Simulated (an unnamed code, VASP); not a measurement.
# HfC: VASP beside the unnamed code, part 2 of 2

Aim: how closely do two programs agree when they are given the same cell, functional and k mesh? Of the first pair: The structure shown is the end of the unnamed-code relaxation below.

VASP 6.6.1 and the unnamed code.

So far. Step 3 (VASP: single point, PBEsol): The run ends at a pressure of -13.16 GPa.

### 5. The unnamed code: zone-centre phonons, PBEsol

Level of this step: the unnamed code beside VASP: Kohn-Sham DFT, plane waves, PBEsol (unnamed code).

Second derivatives magnify differences that forces hide, and they need a tight electronic threshold. The cell compared in this pair holds 24.45 Å³, against 25.86 Å³ for the pair before.

The cell is taken from a series of runs on this material, whose earlier steps may have relaxed, scaled, displaced or heated it; both programs get it as it stands.

File input.yaml:

```yaml
crystal:
  lattice:
    - [0.0, 2.3035800706, 2.3035800706]
    - [2.3035800706, 0.0, 2.3035800706]
    - [2.3035800706, 2.3035800706, 0.0]
  atoms:
    - { symbol: C, position: [0.0, 0.0, 0.0] }
    - { symbol: Hf, position: [0.5, 0.5, 0.5] }
kpoints:
  mp_grid: { grid: [16, 16, 16] }
hamiltonian:
  xc: pbesol
  pseudopotentials: { kind: paw, paw: { folder: soft_1 }, xc_functional: pbe }
scf:
  occupations: { method: methfessel_paxton, width: 0.2 }
output:
  eigenvalues: true
phonons:
  method: dfpt
```

Run with:

```bash
> dft run input.yaml --threads 4 --pin off --max-ram 10240MiB --backend cpu --events-out ev --progress --plain --runs-dir out
```

Numbers of over 12 decimals in the logs are rounded to 6 here.

Log:

```text
[...]
Crystal: 2 atoms, lattice volume = 24.448 Å³
Basis set: ecut = 420 eV, 531 PW (Γ), exchange–correlation on 48×48×48 points (8 copies of the dense FFT grid, shifted against one another)
Bands: 19, of which v1, the nominal top of the filled ones, is band 15 counted from 1 (14 counted from 0)
Symmetry: 48 space group operations
k-points: 349 of 4096 (irreducible under 8 space group operations, time reversal used)
[...]
k mesh reduced under 8 symmetry operations, with k and −k counted as one. Each operation leaves every solved perturbation unchanged. A smaller set is not used because it would not reduce the number of displacements times k-points to solve
  ASR residual: 1.760e-5 → 0.000e0 eV/Å²; symmetrization residual: 6.881e-7 eV/Å²
  ASR residual per site (eV/Å²): 1.20e-5 1.76e-5
  Γ frequencies (cm⁻¹): 0.00 0.00 0.00 452.57 452.57 452.57
  non-analytic LO–TO correction: not included (Born effective charges unavailable; polar crystals: no LO–TO splitting at Γ)
[key lines of the parts left out:]
SCF converged after 11 iterations
Free energy (F): -15847.482024 eV
Fermi energy:    18.986593 eV
```

Run time: 41 s. Hardware: 4 threads of Intel Xeon at 2.50GHz (Skylake/Cascade Lake), shared host; peak memory 0.82 GiB.

### 6. VASP: zone-centre phonons, PBEsol

The same cell, functional, mesh and smearing now go to VASP, with its own data sets.

File INCAR:

```
SYSTEM = HfC
PREC = Accurate
ENCUT = 600
EDIFF = 1E-08
NELM = 120
ISMEAR = 1
SIGMA = 0.2
LREAL = .FALSE.
ALGO = Normal
GGA = PS
NBANDS = 13
LASPH = .TRUE.
LORBIT = 11
LWAVE = .FALSE.
LCHARG = .FALSE.
ISIF = 2
IBRION = 8
GGA_COMPAT = .FALSE.
KPAR = 2
```

File POSCAR:

```
HfC
1.0
    0.0000000000      2.3035800706      2.3035800706
    2.3035800706      0.0000000000      2.3035800706
    2.3035800706      2.3035800706      0.0000000000
C Hf
1 1
Direct
    0.0000000000      0.0000000000      0.0000000000
    0.5000000000      0.5000000000      0.5000000000
```

File KPOINTS:

```
Automatic mesh
0
Gamma
16 16 16
0 0 0
```

Potentials, in the order of the species: C and Hf_pv (PBE family, release 64).

Run with:

```bash
> mpirun -np 2 vasp_std
```

Log:

```text
[banner, memory and clock lines left out]
running    2 mpi-ranks, on    1 nodes
[...]
[... a notice as in an earlier step ...]

 LDA part: xc-table for (Slater+PW92), standard interpolation
 POSCAR, INCAR and KPOINTS ok, starting setup
[...]
entering main loop
       N       E                     dE             d eps       ncg     rms          rms(c)
DAV:   1     0.244949855359E+02    0.24495E+02   -0.86189E+03  3778   0.119E+03
DAV:   2    -0.233116119222E+02   -0.47807E+02   -0.44877E+02  4763   0.222E+02
DAV:   3    -0.250661025129E+02   -0.17545E+01   -0.17433E+01  4683   0.301E+01
DAV:   4    -0.250761005179E+02   -0.99980E-02   -0.99968E-02  4168   0.268E+00
[...]
DAV:  14    -0.221962179057E+02    0.15033E-07   -0.18706E-08  3806   0.111E-03    0.141E-03
DAV:  15    -0.221962179234E+02   -0.17762E-07   -0.52143E-09  2185   0.624E-04    0.185E-04
DAV:  16    -0.221962179227E+02    0.74101E-09   -0.63333E-10  1985   0.238E-04
   1 F= -.22196218E+02 E0= -.22195922E+02  d E =-.887074E-03
[...]
RMM:   8    -0.120067901282E+00   -0.28876E-05   -0.10336E-08 16135   0.688E-04    0.375E-04
RMM:   9    -0.120067360660E+00    0.54062E-06   -0.41726E-09 16679   0.128E-04    0.173E-04
RMM:  10    -0.120067359154E+00    0.15059E-08    0.34798E-09 17142   0.286E-05    0.621E-05
 first order change of Fermi-energy   0.47009E-03
 force on displaced ion       1 direction 1 :  -8.396   0.000   0.000
 Linear response progress:
  Degree of freedom:   2/  2
       N       E                     dE             d eps       ncg     rms          rms(c)
RMM:   1    -0.215239869263E+00   -0.21524E+00    0.37383E+00 10137   0.120E+01
RMM:   2    -0.211335853297E+00    0.39040E-02   -0.31326E-02 14012   0.129E+00    0.527E-01
RMM:   3    -0.210597355399E+00    0.73850E-03   -0.95802E-04 17385   0.156E-01    0.219E-01
RMM:   4    -0.210084529995E+00    0.51283E-03   -0.79526E-05 18653   0.554E-02    0.135E-01
[...]
RMM:  12    -0.209634545633E+00   -0.11039E-07   -0.23932E-07 19517   0.137E-05    0.136E-05
RMM:  13    -0.209634551203E+00   -0.55702E-08   -0.11934E-07 17375   0.766E-06    0.123E-05
RMM:  14    -0.209634552073E+00   -0.86966E-09   -0.67705E-08 13468   0.483E-06    0.111E-05
 first order change of Fermi-energy   0.20811E-05
 force on displaced ion       2 direction 1 :  -8.399   0.000   0.000
 Linear response finished
```

Hardware: 2 MPI ranks of Intel Xeon 6975P-C (Granite Rapids), shared host.

OUTCAR, selected parts (step 6):

```text
  Total       -0.0628810     -0.0628810     -0.0628810      0.0000000      0.0000000      0.0000000
  in kB       -4.1208805     -4.1208805     -4.1208805      0.0000000      0.0000000      0.0000000
  external PRESSURE =      -4.1208805 kB  Pullay stress =       0.0000000 kB

 POSITION                                       TOTAL-FORCE (eV/Angst)
 -----------------------------------------------------------------------------------
      0.00000      0.00000      0.00000        -0.000000      0.000000      0.000000
      2.30358      2.30358      2.30358         0.000000     -0.000000     -0.000000
 -----------------------------------------------------------------------------------
    total drift:                                0.000000      0.000000      0.000000

[... 2 further parts left out ...]
```

### 7. Comparison

What differs besides the data sets and the points named for the pairs above, as far as they apply: the data sets hold 30 valence electrons in the unnamed code (on its PAW soft_1 files) and 14 in VASP. Total energies have different zeros and are not compared.

Both answers:

```
                  quantity  unnamed  VASP  difference
optical mode 1 to 3 (cm⁻¹)   452.6  450.4     +0.48 %
```

Modes are paired by rising frequency, not by their patterns, so a pair may set unlike modes beside each other; they are those without the splitting of longitudinal modes.

### 8. Summary of results

```yaml
difference_in_pressure_single_point_pbesol: 0.66 GPa
r_m_s_difference_of_the_optical_zone_centre_modes_each_program_s_sorted_by_frequency_zone_centre_phonons_pbesol: 2.1 cm⁻¹
```

In words: The difference in pressure is 0.66 GPa (single point, PBEsol), within the 1 GPa picked in this series as the mark of a large difference. The data sets hold unlike numbers of valence electrons (30 in the unnamed code and 14 in VASP), so part of the differences may come from the potentials. Such differences can come from data sets, numerical settings and the points named under the comparisons, not from the functional's error against experiment.

[Lines on the potential files, build, host, timing and source positions are cut from VASP's logs without a mark.]

[Logs are printed without paths, hosts, clocks, repeated set-up lines and the standing remarks that a program may print on its own settings, such as how far it seeks lower states.]

[Hosts, paths, dates, database ids (printed as entryN), source tags and the programs' standing remarks are cut or masked in the printed files.]

[VASP runs that did not converge can be left out without a line of their own.]
